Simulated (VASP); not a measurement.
# SBr: vacancies and antisites compared, part 3 of 23

Wanted: a map of the native defects of SBr, all in one supercell and at one level. The start is a cell from a database of measured crystal structures.

VASP 6.6.1, plane waves and PAW; the level of theory is named at each step.

So far. Step 2 (The host at zero pressure): An edge changed by 4 % against the database cell. Step 3 (Relax the host again, on a new basis): The start already met the threshold, so nothing moved. The relaxed cell has a, b, c = 13.795, 6.559, 4.965 Å (conventional setting).

### Step 4. The host's dielectric tensor, for the charge correction

Level of this step: PBEsol; plane waves and PAW (Br, S) (VASP).

Charged cells interact with their images through the host's screening, so the correction needs its dielectric constant.

File INCAR:

```
SYSTEM = SBr
PREC = Accurate
ENCUT = 300
EDIFF = 1E-08
NELM = 120
ISMEAR = 0
SIGMA = 0.05
LREAL = .FALSE.
ALGO = Normal
GGA = PS
NBANDS = 34
LWAVE = .FALSE.
LCHARG = .FALSE.
KPAR = 8
LEPSILON = .TRUE.
IBRION = 8
NSW = 1
```

File POSCAR:

```
SBr
1.0
   13.7953304268      0.0000000000      0.0000000000
    0.0000000000      3.2794227530      2.4823722714
    0.0000000000     -3.2794227530      2.4823722714
Br S
4 4
Direct
    0.6661570968      0.4350971855      0.5537602020
    0.3338429032      0.5537602020      0.4350971855
    0.8338429032      0.9350971855      0.0537602020
    0.1661570968      0.0537602020      0.9350971855
    0.5459795545      0.6940367539      0.9161058586
    0.4540204455      0.9161058586      0.6940367539
    0.9540204455      0.1940367539      0.4161058586
    0.0459795545      0.4161058586      0.1940367539
```

File KPOINTS:

```
Automatic mesh
0
Gamma
2 6 6
0 0 0
```

The projector-augmented-wave data sets are Br and S (PBE family, release 64).

The run is started by

```sh
mpirun -np 8 vasp_std
```

Log:

```text
[banner, memory and clock lines left out]
running    8 mpi-ranks, on    1 nodes
 distrk:  each k-point on    1 cores,    8 groups
 distr:  one band on    1 cores,    1 groups

 POSCAR found type information on POSCAR BrS
 POSCAR found :  2 types and       8 ions
|                                                                             |
|           W    W    AA    RRRRR   N    N  II  N    N   GGGG   !!!           |
|           W    W   A  A   R    R  NN   N  II  NN   N  G    G  !!!           |
|           W    W  A    A  R    R  N N  N  II  N N  N  G       !!!           |
|           W WW W  AAAAAA  RRRRR   N  N N  II  N  N N  G  GGG   !            |
|           WW  WW  A    A  R   R   N   NN  II  N   NN  G    G                |
|           W    W  A    A  R    R  N    N  II  N    N   GGGG   !!!           |
|                                                                             |
|     For optimal performance we recommend to set                             |
|       NCORE = 2 up to number-of-cores-per-socket                            |
|     NCORE specifies how many cores store one orbital (NPAR=cpu/NCORE).      |
|     This setting can greatly improve the performance of VASP for DFT.       |
|     The default, NCORE=1 might be grossly inefficient on modern             |
|     multi-core architectures or massively parallel machines. Do your        |
|     Unfortunately you need to use the default for GW and RPA                |
|     calculations (for HF NCORE is supported but not extensively tested      |
|     yet).                                                                   |
|                                                                             |

 [... a notice as in an earlier step ...]

 LDA part: xc-table for (Slater+PW92), standard interpolation
 POSCAR, INCAR and KPOINTS ok, starting setup
 FFT: planning ... GRIDC
 FFT: planning ... GRID_SOFT
 FFT: planning ... GRID
 WAVECAR not read
 entering main loop
       N       E                     dE             d eps       ncg     rms          rms(c)
DAV:   1     0.266984619409E+03    0.26698E+03   -0.16421E+04  1768   0.839E+02
DAV:   2    -0.464849427936E+01   -0.27163E+03   -0.26602E+03  2368   0.196E+02
DAV:   3    -0.253948565495E+02   -0.20746E+02   -0.20583E+02  2228   0.619E+01
DAV:   4    -0.256679806553E+02   -0.27312E+00   -0.27265E+00  2064   0.857E+00
DAV:   5    -0.256737554171E+02   -0.57748E-02   -0.57717E-02  2140   0.117E+00    0.258E+01
DAV:   6    -0.252465265488E+02    0.42723E+00   -0.37130E-01  2078   0.312E+00    0.159E+01
DAV:   7    -0.251440543749E+02    0.10247E+00   -0.59736E-01  2068   0.342E+00    0.126E+00
DAV:   8    -0.251348147968E+02    0.92396E-02   -0.69438E-02  1880   0.132E+00    0.722E-01
DAV:   9    -0.251347258256E+02    0.88971E-04   -0.33621E-03  2084   0.258E-01    0.460E-01
DAV:  10    -0.251343191067E+02    0.40672E-03   -0.93503E-04  2128   0.141E-01    0.198E-01
DAV:  11    -0.251342977646E+02    0.21342E-04   -0.42251E-04  2108   0.905E-02    0.472E-02
DAV:  12    -0.251343024907E+02   -0.47260E-05   -0.27344E-05  2078   0.252E-02    0.243E-02
DAV:  13    -0.251343049433E+02   -0.24527E-05   -0.37790E-06  2050   0.878E-03    0.126E-02
DAV:  14    -0.251343054432E+02   -0.49987E-06   -0.78711E-07  2072   0.444E-03    0.573E-03
DAV:  15    -0.251343053959E+02    0.47281E-07   -0.30492E-07  2156   0.237E-03    0.105E-03
DAV:  16    -0.251343053778E+02    0.18117E-07   -0.33079E-08  1700   0.873E-04    0.138E-03
DAV:  17    -0.251343053943E+02   -0.16475E-07   -0.42753E-09  1034   0.298E-04    0.647E-04
DAV:  18    -0.251343054047E+02   -0.10384E-07   -0.28953E-09  1002   0.251E-04    0.209E-04
DAV:  19    -0.251343053984E+02    0.62696E-08   -0.47352E-10   988   0.124E-04
   1 F= -.25134305E+02 E0= -.25134305E+02  d E =-.214218E-12
 Linear response reoptimize wavefunctions to high precision
DAV:   1    -0.251343053980E+02    0.39427E-09   -0.11018E-10   974   0.498E-05
DAV:   2    -0.251343053979E+02    0.81400E-10   -0.27601E-11   968   0.214E-05
 Linear response G [H, r] |phi>, progress :
  Direction:   1
       N       E                     dE             d eps       ncg     rms
RMM:   1    -0.275003342476E+03   -0.27500E+03   -0.27646E+02  4770   0.966E+01
RMM:   2    -0.201334141643E+03    0.73669E+02   -0.45435E+01  2861   0.310E+01
RMM:   3    -0.201961545491E+03   -0.62740E+00   -0.16934E+00  2974   0.480E+00
RMM:   4    -0.201960898537E+03    0.64695E-03   -0.18902E-01  3040   0.840E-01
RMM:   5    -0.201949589755E+03    0.11309E-01   -0.30048E-02  3051   0.161E-01
RMM:   6    -0.201947649652E+03    0.19401E-02   -0.78199E-03  3075   0.352E-02
RMM:   7    -0.201947081084E+03    0.56857E-03   -0.20135E-03  3087   0.815E-03
RMM:   8    -0.201946933922E+03    0.14716E-03   -0.52251E-03  3162   0.221E-03
RMM:   9    -0.201946859611E+03    0.74312E-04   -0.48853E-03  3142   0.954E-04
RMM:  10    -0.201946875514E+03   -0.15903E-04   -0.58770E-03  2798   0.695E-04
RMM:  11    -0.201946894567E+03   -0.19054E-04   -0.66108E-03  2332   0.620E-04
RMM:  12    -0.201946887723E+03    0.68446E-05   -0.65936E-03  2215   0.611E-04
RMM:  13    -0.201946890687E+03   -0.29647E-05   -0.65975E-03  2191   0.610E-04
RMM:  14    -0.201946889625E+03    0.10627E-05   -0.65959E-03  2142   0.608E-04
 Linear response G [H, r] |phi>, progress :
  Direction:   2
       N       E                     dE             d eps       ncg     rms
RMM:   1    -0.225116874853E+03   -0.22512E+03    0.21426E+02  4241   0.957E+01
RMM:   2    -0.202951888398E+03    0.22165E+02   -0.27117E+01  2873   0.234E+01
RMM:   3    -0.203386122933E+03   -0.43423E+00   -0.73293E-01  2971   0.370E+00
RMM:   4    -0.203406355094E+03   -0.20232E-01   -0.20551E-02  3019   0.663E-01
RMM:   5    -0.203407361350E+03   -0.10063E-02   -0.20725E-04  3016   0.137E-01
RMM:   6    -0.203407511074E+03   -0.14972E-03    0.74806E-05  3048   0.288E-02
RMM:   7    -0.203407524423E+03   -0.13349E-04    0.30518E-05  3023   0.662E-03
RMM:   8    -0.203407527287E+03   -0.28645E-05    0.59015E-06  3013   0.156E-03
RMM:   9    -0.203407527446E+03   -0.15858E-06    0.11601E-05  2742   0.473E-04
RMM:  10    -0.203407528025E+03   -0.57896E-06    0.77845E-06  2383   0.251E-04
RMM:  11    -0.203407528078E+03   -0.53508E-07    0.16191E-06  1820   0.196E-04
RMM:  12    -0.203407528085E+03   -0.62035E-08   -0.86447E-06  1713   0.192E-04
RMM:  13    -0.203407528084E+03    0.44699E-09   -0.16215E-06  1548   0.191E-04
RMM:  14    -0.203407528087E+03   -0.29159E-08    0.34999E-07  1521   0.191E-04
 Linear response G [H, r] |phi>, progress :
  Direction:   3
       N       E                     dE             d eps       ncg     rms
[...]
RMM:   7    -0.162522215490E+00    0.66274E-05    0.64631E-07  4508   0.196E-03    0.933E-04
RMM:   8    -0.162523069104E+00   -0.85361E-06    0.25156E-07  4519   0.621E-04    0.298E-04
RMM:   9    -0.162523519537E+00   -0.45043E-06    0.45332E-08  4454   0.276E-04    0.118E-04
RMM:  10    -0.162523645975E+00   -0.12644E-06    0.16966E-08  4296   0.144E-04    0.360E-05
RMM:  11    -0.162523596652E+00    0.49324E-07   -0.38028E-09  4415   0.621E-05    0.111E-05
RMM:  12    -0.162523608589E+00   -0.11937E-07    0.19129E-08  4517   0.216E-05    0.315E-06
RMM:  13    -0.162523615967E+00   -0.73779E-08    0.33783E-08  4683   0.698E-06    0.152E-06
 first order change of Fermi-energy  -0.18378E+00
 force on displaced ion       1 direction 1 :  -5.070  -0.372   3.343
 Born effective charge ion    1 direction 1 :  -1.241   0.126  -0.168
 Linear response progress:
  Degree of freedom:   2/  6
       N       E                     dE             d eps       ncg     rms          rms(c)
RMM:   1    -0.138259828199E+00   -0.13826E+00    0.35076E-02  5736   0.145E+00
RMM:   2    -0.136142238861E+00    0.21176E-02   -0.40652E-03  4193   0.231E-01    0.819E-02
RMM:   3    -0.136081324111E+00    0.60915E-04   -0.17477E-04  4441   0.456E-02    0.450E-02
RMM:   4    -0.136068027267E+00    0.13297E-04   -0.39141E-05  4432   0.260E-02    0.917E-03
RMM:   5    -0.136085940057E+00   -0.17913E-04   -0.16497E-06  4589   0.560E-03    0.324E-03
RMM:   6    -0.136098041416E+00   -0.12101E-04   -0.57132E-07  4474   0.201E-03    0.107E-03
RMM:   7    -0.136101601406E+00   -0.35600E-05   -0.93846E-08  4480   0.876E-04    0.356E-04
RMM:   8    -0.136101577297E+00    0.24109E-07    0.12646E-08  4507   0.264E-04    0.170E-04
RMM:   9    -0.136101498628E+00    0.78669E-07    0.42484E-09  4354   0.200E-04    0.418E-05
RMM:  10    -0.136101508038E+00   -0.94106E-08    0.32277E-09  4440   0.512E-05    0.154E-05
 first order change of Fermi-energy   0.64672E-01
 force on displaced ion       1 direction 2 :  -0.371  -1.599   0.922
 Born effective charge ion    1 direction 2 :  -0.185  -0.248   0.152
 Linear response progress:
  Degree of freedom:   3/  6
       N       E                     dE             d eps       ncg     rms          rms(c)
RMM:   1    -0.138953744241E+00   -0.13895E+00    0.43343E-02  6214   0.151E+00
RMM:   2    -0.136307171059E+00    0.26466E-02   -0.40388E-03  4219   0.273E-01    0.208E-01
RMM:   3    -0.136226675013E+00    0.80496E-04   -0.28603E-04  4409   0.643E-02    0.120E-01
RMM:   4    -0.136263763839E+00   -0.37089E-04   -0.62814E-05  4425   0.307E-02    0.395E-02
RMM:   5    -0.136277525940E+00   -0.13762E-04   -0.10050E-05  4638   0.111E-02    0.759E-03
RMM:   6    -0.136268211533E+00    0.93144E-05   -0.33719E-06  4438   0.370E-03    0.333E-03
RMM:   7    -0.136262911710E+00    0.52998E-05   -0.96055E-07  4502   0.210E-03    0.109E-03
RMM:   8    -0.136263513461E+00   -0.60175E-06    0.17379E-07  4542   0.727E-04    0.318E-04
RMM:   9    -0.136264061625E+00   -0.54816E-06    0.14122E-08  4514   0.306E-04    0.124E-04
RMM:  10    -0.136264270657E+00   -0.20903E-06    0.11026E-07  4436   0.152E-04    0.366E-05
RMM:  11    -0.136264260832E+00    0.98243E-08    0.66128E-08  4525   0.535E-05    0.105E-05
 first order change of Fermi-energy  -0.12274E+00
 force on displaced ion       1 direction 3 :   3.335   0.923  -4.135
 Born effective charge ion    1 direction 3 :   0.002  -0.007  -0.412
 Linear response progress:
  Degree of freedom:   4/  6
       N       E                     dE             d eps       ncg     rms          rms(c)
RMM:   1    -0.129588855329E+00   -0.12959E+00    0.68285E-03  6746   0.158E+00
RMM:   2    -0.121945944502E+00    0.76429E-02   -0.67460E-03  4247   0.369E-01    0.449E-01
RMM:   3    -0.121650076930E+00    0.29587E-03   -0.97815E-04  4486   0.102E-01    0.242E-01
RMM:   4    -0.121793368871E+00   -0.14329E-03   -0.30263E-04  4393   0.615E-02    0.513E-02
RMM:   5    -0.121796308553E+00   -0.29397E-05   -0.24138E-05  4593   0.166E-02    0.145E-02
RMM:   6    -0.121779682540E+00    0.16626E-04    0.49242E-06  4408   0.787E-03    0.512E-03
RMM:   7    -0.121783450620E+00   -0.37681E-05    0.42093E-06  4602   0.290E-03    0.217E-03
RMM:   8    -0.121793036053E+00   -0.95854E-05   -0.51691E-08  4358   0.152E-03    0.633E-04
RMM:   9    -0.121792967379E+00    0.68674E-07   -0.44609E-07  4621   0.403E-04    0.235E-04
RMM:  10    -0.121793388961E+00   -0.42158E-06   -0.49042E-07  4015   0.308E-04    0.720E-05
RMM:  11    -0.121793607788E+00   -0.21883E-06    0.29412E-08  4678   0.828E-05    0.206E-05
RMM:  12    -0.121793682811E+00   -0.75022E-07    0.18350E-07  4288   0.345E-05    0.829E-06
RMM:  13    -0.121793665742E+00    0.17069E-07    0.10893E-07  4787   0.119E-05    0.372E-06
RMM:  14    -0.121793663020E+00    0.27212E-08    0.33120E-08  4355   0.735E-06    0.135E-06
 first order change of Fermi-energy   0.12955E+00
 force on displaced ion       5 direction 1 : -12.605   7.085   2.122
 Born effective charge ion    5 direction 1 :   1.247  -0.127  -0.655
 Linear response progress:
  Degree of freedom:   5/  6
       N       E                     dE             d eps       ncg     rms          rms(c)
RMM:   1    -0.110577377441E+00   -0.11058E+00   -0.30275E-03  6571   0.155E+00
RMM:   2    -0.103855078575E+00    0.67223E-02   -0.51681E-03  4269   0.332E-01    0.515E-01
RMM:   3    -0.103685646054E+00    0.16943E-03   -0.68274E-04  4406   0.867E-02    0.261E-01
RMM:   4    -0.103690590719E+00   -0.49447E-05   -0.59961E-04  4410   0.625E-02    0.397E-02
RMM:   5    -0.103646041965E+00    0.44549E-04   -0.21616E-05  4513   0.143E-02    0.110E-02
RMM:   6    -0.103633354922E+00    0.12687E-04    0.20019E-05  4490   0.557E-03    0.385E-03
RMM:   7    -0.103640685505E+00   -0.73306E-05    0.67993E-06  4477   0.178E-03    0.869E-04
RMM:   8    -0.103642886769E+00   -0.22013E-05    0.29109E-07  4618   0.630E-04    0.270E-04
RMM:   9    -0.103642033727E+00    0.85304E-06    0.20966E-07  4576   0.189E-04    0.126E-04
RMM:  10    -0.103641770473E+00    0.26325E-06   -0.94428E-08  4245   0.164E-04    0.402E-05
RMM:  11    -0.103641857612E+00   -0.87139E-07   -0.12375E-07  4617   0.484E-05    0.152E-05
RMM:  12    -0.103641916680E+00   -0.59068E-07    0.52208E-08  4339   0.249E-05    0.383E-06
RMM:  13    -0.103641904123E+00    0.12557E-07    0.64302E-08  4850   0.728E-06    0.199E-06
RMM:  14    -0.103641902012E+00    0.21109E-08    0.14194E-08  4134   0.442E-06    0.663E-07
 first order change of Fermi-energy  -0.33497E-01
 force on displaced ion       5 direction 2 :   7.100 -13.469   2.510
 Born effective charge ion    5 direction 2 :   0.197   0.254  -0.004
 Linear response progress:
  Degree of freedom:   6/  6
       N       E                     dE             d eps       ncg     rms          rms(c)
RMM:   1    -0.108489583012E+00   -0.10849E+00   -0.30051E-02  6214   0.147E+00
RMM:   2    -0.101975068407E+00    0.65145E-02   -0.52151E-03  4232   0.304E-01    0.216E-01
RMM:   3    -0.101610745757E+00    0.36432E-03   -0.36949E-04  4452   0.708E-02    0.130E-01
RMM:   4    -0.101523845785E+00    0.86900E-04   -0.25493E-06  4416   0.371E-02    0.375E-02
RMM:   5    -0.101540196552E+00   -0.16351E-04    0.45339E-06  4568   0.116E-02    0.830E-03
RMM:   6    -0.101546958198E+00   -0.67616E-05   -0.46472E-06  4456   0.376E-03    0.334E-03
RMM:   7    -0.101548008144E+00   -0.10499E-05   -0.50649E-06  4526   0.204E-03    0.935E-04
RMM:   8    -0.101546892332E+00    0.11158E-05    0.33763E-08  4531   0.607E-04    0.348E-04
RMM:   9    -0.101546687080E+00    0.20525E-06    0.29942E-07  4512   0.311E-04    0.999E-05
RMM:  10    -0.101546765197E+00   -0.78116E-07   -0.28414E-08  4543   0.104E-04    0.364E-05
RMM:  11    -0.101546825197E+00   -0.60000E-07   -0.35755E-08  4377   0.596E-05    0.129E-05
RMM:  12    -0.101546826865E+00   -0.16687E-08    0.48489E-08  4615   0.194E-05    0.496E-06
 first order change of Fermi-energy   0.12291E+00
 force on displaced ion       5 direction 3 :   2.119   2.526  -5.564
 Born effective charge ion    5 direction 3 :  -0.963  -0.430   0.418
 Born effective charges drift removed
 Linear response finished
```

Elapsed: 2.5 min, on 8 MPI ranks of Intel Xeon 6975P-C (Granite Rapids), shared host; peak memory 5 GiB; 20 min of CPU time.

(Part 3 of 23 ends here.)

[Lines on the potential files, build, host, timing and source positions are cut from VASP's logs without a mark.]

[Logs are printed without paths, hosts, clocks, repeated set-up lines and the standing remarks that a program may print on its own settings, such as how far it seeks lower states.]

[Hosts, paths, dates, database ids (printed as entryN), source tags and the programs' standing remarks are cut or masked in the printed files.]

[In band tables of VASP the shares of atoms and orbitals are scaled to a sum of 1 inside the atoms' spheres.]

[Runs that stopped without an error message from VASP are left out.]
